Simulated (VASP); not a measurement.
# YbAlCu (P-62m) in VASP: single point with PBEsol

Aim: the single point of YbAlCu with PBEsol.

All numbers are computed with VASP 6.6.1; they aren't measurements. Logs are shortened: lines on timing, memory, paths and dates and some standing lists are left out, and cuts for length are marked.

### 1 The cell of the first run

It takes space group P-62m (No. 189, hexagonal). The conventional cell has a = 6.897 Å, b = 6.897 Å, c = 3.873 Å, α = 90.00°, β = 90.00°, γ = 120.00°. Yb (site symmetry m2m) has 5 Cu at 2.84 to 2.87 Å and 6 Al at 3.09 to 3.16 Å and 4 Yb at 3.59 Å within 3.7 Å. Within 3.3 Å of Al (site symmetry m2m) lie 4 Cu at 2.53 to 2.70 Å and 2 Al at 2.81 Å and 6 Yb at 3.09 to 3.16 Å. Within 3.6 Å of Cu (site symmetry -6) lie 3 Al at 2.70 Å and 6 Yb at 2.84 Å. Cu (site symmetry -62m) has 6 Al at 2.53 Å and 3 Yb at 2.87 Å within 3.3 Å.

### 2 Single point, PBEsol

INCAR

```
PREC = Accurate
ENCUT = 520
EDIFF = 1E-6
ISMEAR = -1
SIGMA = 0.15
LREAL = False
LASPH = True
NELM = 100
ALGO = Normal
ISIF = 2
LWAVE = False
LCHARG = False
GGA = PS
NBANDS = 67
```

KPOINTS

```
Automatic mesh
0
Gamma
  5 5 7
```

POSCAR

```
YbAlCu
1.0
    6.8965028753      0.0000000000      0.0000000000
   -3.4482514377      5.9725464082      0.0000000000
    0.0000000000      0.0000000000      3.8728331446
Yb Al Cu
3 3 3
Direct
    0.4164100000      0.0000000000      0.5000000000
    0.0000000000      0.4164100000      0.5000000000
    0.5835900000      0.5835900000      0.5000000000
    0.7649070000      0.0000000000      0.0000000000
    0.0000000000      0.7649070000      0.0000000000
    0.2350930000      0.2350930000      0.0000000000
    0.3333333333      0.6666666667      0.0000000000
    0.6666666667      0.3333333333      0.0000000000
    0.0000000000      0.0000000000      0.5000000000
```

Potentials or basis: VASP PAW PBE potentials, release 64 (Yb, Al, Cu).

The run is started by

```console
cat potpaw_PBE.64/Yb/POTCAR potpaw_PBE.64/Al/POTCAR potpaw_PBE.64/Cu/POTCAR > POTCAR
mpirun -np 1 vasp_std > vasp.out
```

OUTCAR:

```text
PREC = Accurate
   ENCUT = 520
   EDIFF = 1E-6
   ISMEAR = -1
   LREAL = False
   LASPH = True
   NELM = 100
   ISIF = 2
   GGA = PS

 ion  position               nearest neighbor table
   1  0.416  0.000  0.500-   7 2.84   7 2.84   8 2.84   8 2.84   9 2.87   4 3.09   4 3.09   5 3.16
                             5 3.16   6 3.16   6 3.16   2 3.59   3 3.59   2 3.59   3 3.59
   2  0.000  0.416  0.500-   7 2.84   7 2.84   8 2.84   8 2.84   9 2.87   5 3.09   5 3.09   4 3.16
                             4 3.16   6 3.16   6 3.16   1 3.59   1 3.59   3 3.59   3 3.59
   3  0.584  0.584  0.500-   8 2.84   8 2.84   7 2.84   7 2.84   9 2.87   6 3.09   6 3.09   4 3.16
                             4 3.16   5 3.16   5 3.16   1 3.59   1 3.59   2 3.59   2 3.59
   4  0.765  0.000  0.000-   9 2.53   9 2.53   8 2.70   7 2.70   6 2.81   5 2.81   1 3.09   1 3.09
                             2 3.16   2 3.16   3 3.16   3 3.16
   5  0.000  0.765  0.000-   9 2.53   9 2.53   8 2.70   7 2.70   6 2.81   4 2.81   2 3.09   2 3.09
                             1 3.16   1 3.16   3 3.16   3 3.16
   6  0.235  0.235  0.000-   9 2.53   9 2.53   7 2.70   8 2.70   5 2.81   4 2.81   3 3.09   3 3.09
                             1 3.16   1 3.16   2 3.16   2 3.16
   7  0.333  0.667  0.000-   6 2.70   4 2.70   5 2.70   1 2.84   1 2.84   2 2.84   2 2.84   3 2.84
                             3 2.84
   8  0.667  0.333  0.000-   5 2.70   4 2.70   6 2.70   1 2.84   1 2.84   3 2.84   3 2.84   2 2.84
                             2 2.84
   9  0.000  0.000  0.500-   6 2.53   6 2.53   5 2.53   5 2.53   4 2.53   4 2.53   3 2.87   2 2.87
                             1 2.87

  LATTYP: Found a hexagonal cell.
 ALAT       =     6.8965028753
 C/A-ratio  =     0.5615647836

  Lattice vectors:

 A1 = (   6.8965028753,   0.0000000000,   0.0000000000)
 A2 = (  -3.4482514377,   5.9725464082,   0.0000000000)
 A3 = (   0.0000000000,   0.0000000000,   3.8728331446)

Analysis of symmetry for initial positions (statically):
=====================================================================
 Subroutine PRICEL returns:
 Original cell was already a primitive cell.

 Routine SETGRP: Setting up the symmetry group for a
 hexagonal supercell.

 Subroutine GETGRP returns: Found 12 space group operations
 (whereof 12 operations were pure point group operations)
 out of a pool of 24 trial point group operations.

The static configuration has the point symmetry D_3h.

Analysis of symmetry for dynamics (positions and initial velocities):
=====================================================================
 Subroutine PRICEL returns:
 Original cell was already a primitive cell.

 Routine SETGRP: Setting up the symmetry group for a
 hexagonal supercell.

 Subroutine GETGRP returns: Found 12 space group operations
 (whereof 12 operations were pure point group operations)
 out of a pool of 24 trial point group operations.

The dynamic configuration has the point symmetry D_3h.

 Subroutine INISYM returns: Found 12 space group operations
 (whereof 12 operations are pure point group operations),
 and found     1 'primitive' translations

----------------------------------------------------------------------------------------

                                     Primitive cell

  volume of cell :     159.5208

  direct lattice vectors                    reciprocal lattice vectors
     6.896502875  0.000000000  0.000000000     0.145001027  0.083716386  0.000000000
    -3.448251438  5.972546408  0.000000000     0.000000000  0.167432772  0.000000000
     0.000000000  0.000000000  3.872833145     0.000000000  0.000000000  0.258208904

  length of vectors
     6.896502875  6.896502634  3.872833145     0.167432766  0.167432772  0.258208904

  position of ions in fractional coordinates (direct lattice)
     0.416410000  0.000000000  0.500000000
     0.000000000  0.416410000  0.500000000
     0.583590000  0.583590000  0.500000000
     0.764907000  0.000000000  0.000000000
     0.000000000  0.764907000  0.000000000
     0.235093000  0.235093000  0.000000000
     0.333333333  0.666666667  0.000000000
     0.666666667  0.333333333  0.000000000
     0.000000000  0.000000000  0.500000000

  ion indices of the primitive-cell ions
   primitive index   ion index
                 1           1
                 2           2
                 3           3
                 4           4
                 5           5
                 6           6
                 7           7
                 8           8
                 9           9

----------------------------------------------------------------------------------------

 KPOINTS: Automatic mesh

Automatic generation of k-mesh.
 Grid dimensions read from file:
 generate k-points for:    5    5    7

 Generating k-lattice:

  Cartesian coordinates                     Fractional coordinates (reciprocal lattice)
     0.029000205  0.016743277  0.000000000     0.200000000  0.000000000  0.000000000
     0.000000000  0.033486554  0.000000000     0.000000000  0.200000000  0.000000000
     0.000000000  0.000000000  0.036886986     0.000000000  0.000000000  0.142857143

  Length of vectors
     0.033486553  0.033486554  0.036886986

  Shift w.r.t. Gamma in fractional coordinates (k-lattice)
     0.000000000  0.000000000  0.000000000

 Subroutine IBZKPT returns following result:
 ===========================================

 Found     20 irreducible k-points:

 Following reciprocal coordinates:
            Coordinates               Weight
  0.000000  0.000000  0.000000      1.000000
  0.200000  0.000000  0.000000      6.000000
  0.400000  0.000000  0.000000      6.000000
  0.200000  0.200000  0.000000      6.000000
  0.400000  0.200000  0.000000      6.000000
  0.000000  0.000000  0.142857      2.000000
[... 12 lines left out ...]
  0.200000  0.200000  0.428571     12.000000
  0.400000  0.200000  0.428571     12.000000
   k-points           NKPTS =     20   k-points in BZ     NKDIM =     20   number of bands    NBANDS=     67
   number of dos      NEDOS =    301   number of ions     NIONS =      9
   total plane-waves  NPLWV =  87480
   dimension x,y,z NGX =    54 NGY =   54 NGZ =   30
   dimension x,y,z NGXF=   108 NGYF=  108 NGZF=   60
   ions per type =               3   3   3
   NGX,Y,Z   is equivalent  to a cutoff of  13.02, 13.02, 12.88 a.u.
   NGXF,Y,Z  is equivalent  to a cutoff of  26.03, 26.03, 25.76 a.u.
 SYSTEM =  unknown system
   PREC   = accura    normal or accurate (medium, high low for compatibility)
   ISTART =      0    job   : 0-new  1-cont  2-samecut
   ICHARG =      2    charge: 1-file 2-atom 10-const
   ISPIN  =      1    spin polarized calculation?
   LNONCOLLINEAR =      F non collinear calculations
   LSORBIT =      F    spin-orbit coupling
   LASPH  =      T    aspherical Exc in radial PAW
   ENCUT  =  520.0 eV  38.22 Ry    6.18 a.u.  12.82 12.82  7.20*2*pi/ulx,y,z
   NELM   =    100;   NELMIN=  2; NELMDL= -5     # of ELM steps
   EDIFF  = 0.1E-05   stopping-criterion for ELM
   LREAL  =      F    real-space projection
   EDIFFG = 0.1E-04   stopping-criterion for IOM
   NSW    =      0    number of steps for IOM
   IBRION =     -1    ionic relax: 0-MD 1-quasi-New 2-CG
   NFREE  =      0    steps in history (QN), initial steepest desc. (CG)
   ISIF   =      2    stress and relaxation
   ISYM   =      2    0-nonsym 1-usesym 2-fastsym
   POTIM  = 0.5000    time-step for ionic-motion
   TEBEG  =    0.0;   TEEND  =   0.0 temperature during run
   PSTRESS=    0.0 pullay stress
   NELECT =     114.0000    total number of electrons
   NUPDOWN=      -1.0000    fix difference up-down
   EMIN   =  10.00;   EMAX   =-10.00  energy-range for DOS
   EFERMI =   0.00;   METHOD = LEGACY
   ISMEAR =    -1;   SIGMA  =   0.15  broadening in eV -4-tet -1-fermi 0-gaus
   EFERMI_NEDOS =   21; number of points for ismear=-14 and -15
   IALGO  =     38    algorithm
   IMIX   =      4    mixing-type and parameters
     AMIX     =   0.40;   BMIX     =  1.00
     AMIX_MAG =   1.60;   BMIX_MAG =  1.00
  volume/ion in A,a.u.               =      17.72       119.61
  Fermi-wavevector in a.u.,A,eV,Ry     =   1.463650  2.765898 29.147388  2.142273
  Thomas-Fermi vector in A             =   2.579720
   LORBIT       =      0    0 simple, 1 ext, 2 COOP (PROOUT), +10 PAW based schemes
   GGA     = PS    functional components
   LHFCALC =     F    Hartree Fock is set to
   AEXX    =    0.0000 exact exchange contribution
   IVDW    =     0    specifies the selected vdW correction
   LEPSILON=     F    determine dielectric tensor
   LRPA    =     F    only Hartree local field effects (RPA)
 non-spin polarized calculation
  energy-cutoff  :      520.00
  volume of cell :      159.52
 maximum number of plane-waves:      4306
 NGX is ok and might be reduce to    54
   NGX = 25   NGY = 25   NGZ = 15

 number of electron     113.9999948 magnetization

 Free energy of the ion-electron system (eV)
  ---------------------------------------------------
  ext. energy  EPLUGINS =         0.00000000
  ---------------------------------------------------
  free energy    TOTEN  =       -40.56567493 eV

  energy without entropy =      -39.69048349  energy(sigma->0) =      -40.12807921

 E-fermi :   5.1592     XC(G=0): -11.3695

 val. band max:        5.1567503330   @ k =   0.2000   0.2000   0.2857
 cond. band min:       5.1789744006   @ k =   0.4000   0.0000   0.1429
 fundamental gap:      0.0222240676
 Fermi energy:         5.1591968753

 k-point     1 :       0.0000    0.0000    0.0000
  band No.  band energies     occupation
      1     -46.2806      2.00000
      2     -46.2672      2.00000
      3     -46.2672      2.00000
      4     -18.7526      2.00000
      5     -18.6459      2.00000
      6     -18.6459      2.00000
[... 59 lines left out ...]
     66       8.4398      0.00000
     67       9.5746      0.00000
[... 1328 lines left out ...]
     66       8.4972      0.00000
     67       8.5905      0.00000

------------------------ aborting loop because EDIFF is reached ----------------------------------------

  FORCE on cell =-STRESS in cart. coord.  units (eV):
  Direction    XX          YY          ZZ          XY          YZ          ZX
  --------------------------------------------------------------------------------------
  -------------------------------------------------------------------------------------
  Total        2.4867792      2.4867790      3.2183528     -0.0000000      0.0000000     -0.0000000
  in kB       24.9764422     24.9764398     32.3241413     -0.0000000      0.0000000     -0.0000000
  external PRESSURE =      27.4256745 kB  Pullay stress =       0.0000000 kB

 VOLUME and BASIS-vectors are now :
 -----------------------------------------------------------------------------
  energy-cutoff  :      520.00
  volume of cell :      159.52
      direct lattice vectors                 reciprocal lattice vectors
     6.896502875  0.000000000  0.000000000     0.145001027  0.083716386  0.000000000
    -3.448251438  5.972546408  0.000000000     0.000000000  0.167432772  0.000000000
     0.000000000  0.000000000  3.872833145     0.000000000  0.000000000  0.258208904

 POSITION                                       TOTAL-FORCE (eV/Angst)
 -----------------------------------------------------------------------------------
      2.87177      0.00000      1.93642         0.038147      0.000000      0.000000
     -1.43589      2.48703      1.93642        -0.019073      0.033036     -0.000000
      2.01237      3.48552      1.93642        -0.019073     -0.033036      0.000000
      5.27518      0.00000      0.00000        -0.165812      0.000000     -0.000000
     -2.63759      4.56844      0.00000         0.082906     -0.143597      0.000000
      0.81066      1.40410      0.00000         0.082906      0.143597     -0.000000
     -0.00000      3.98170      0.00000        -0.000000      0.000000     -0.000000
      3.44825      1.99085      0.00000        -0.000000      0.000000     -0.000000
      0.00000      0.00000      1.93642        -0.000000      0.000000     -0.000000
 -----------------------------------------------------------------------------------
    total drift:                                0.000000      0.000000     -0.000001

  FREE ENERGIE OF THE ION-ELECTRON SYSTEM (eV)
  ---------------------------------------------------
  free  energy   TOTEN  =       -40.5656749304 eV

  energy  without entropy=      -39.6904834940  energy(sigma->0) =      -40.12807921
```

Run time: 14 min. Hardware: 1 thread of Intel Xeon Platinum 8488C (Sapphire Rapids), shared host; peak memory 0.4 GiB.

Results:

| Property | Result |
| --- | --- |
| Free energy | -40.5657 eV |
| Pressure | 2.7 GPa |
| Largest force | 0.166 eV/Å |
| Band gap on the k mesh | zero (bands 57 and 58 overlap by 1.41 eV) |

Forces in eV/Å, atoms in the order of the input:
```
Yb   0.038  0.000  0.000
Yb  -0.019  0.033  0.000
Yb  -0.019 -0.033  0.000
Al  -0.166  0.000  0.000
Al   0.083 -0.144  0.000
Al   0.083  0.144  0.000
Cu   0.000  0.000  0.000
Cu   0.000  0.000  0.000
Cu   0.000  0.000  0.000
```

Caveat: the PAW data sets were made with another functional, which shifts forces and pressure a little; spin-orbit coupling is left out, which moves the levels of the heavy elements. Spin polarisation is off, so any magnetic state and its effect on volume and gap are missing.

The gap in the log of VASP goes by the Fermi energy; the results here count the filled bands.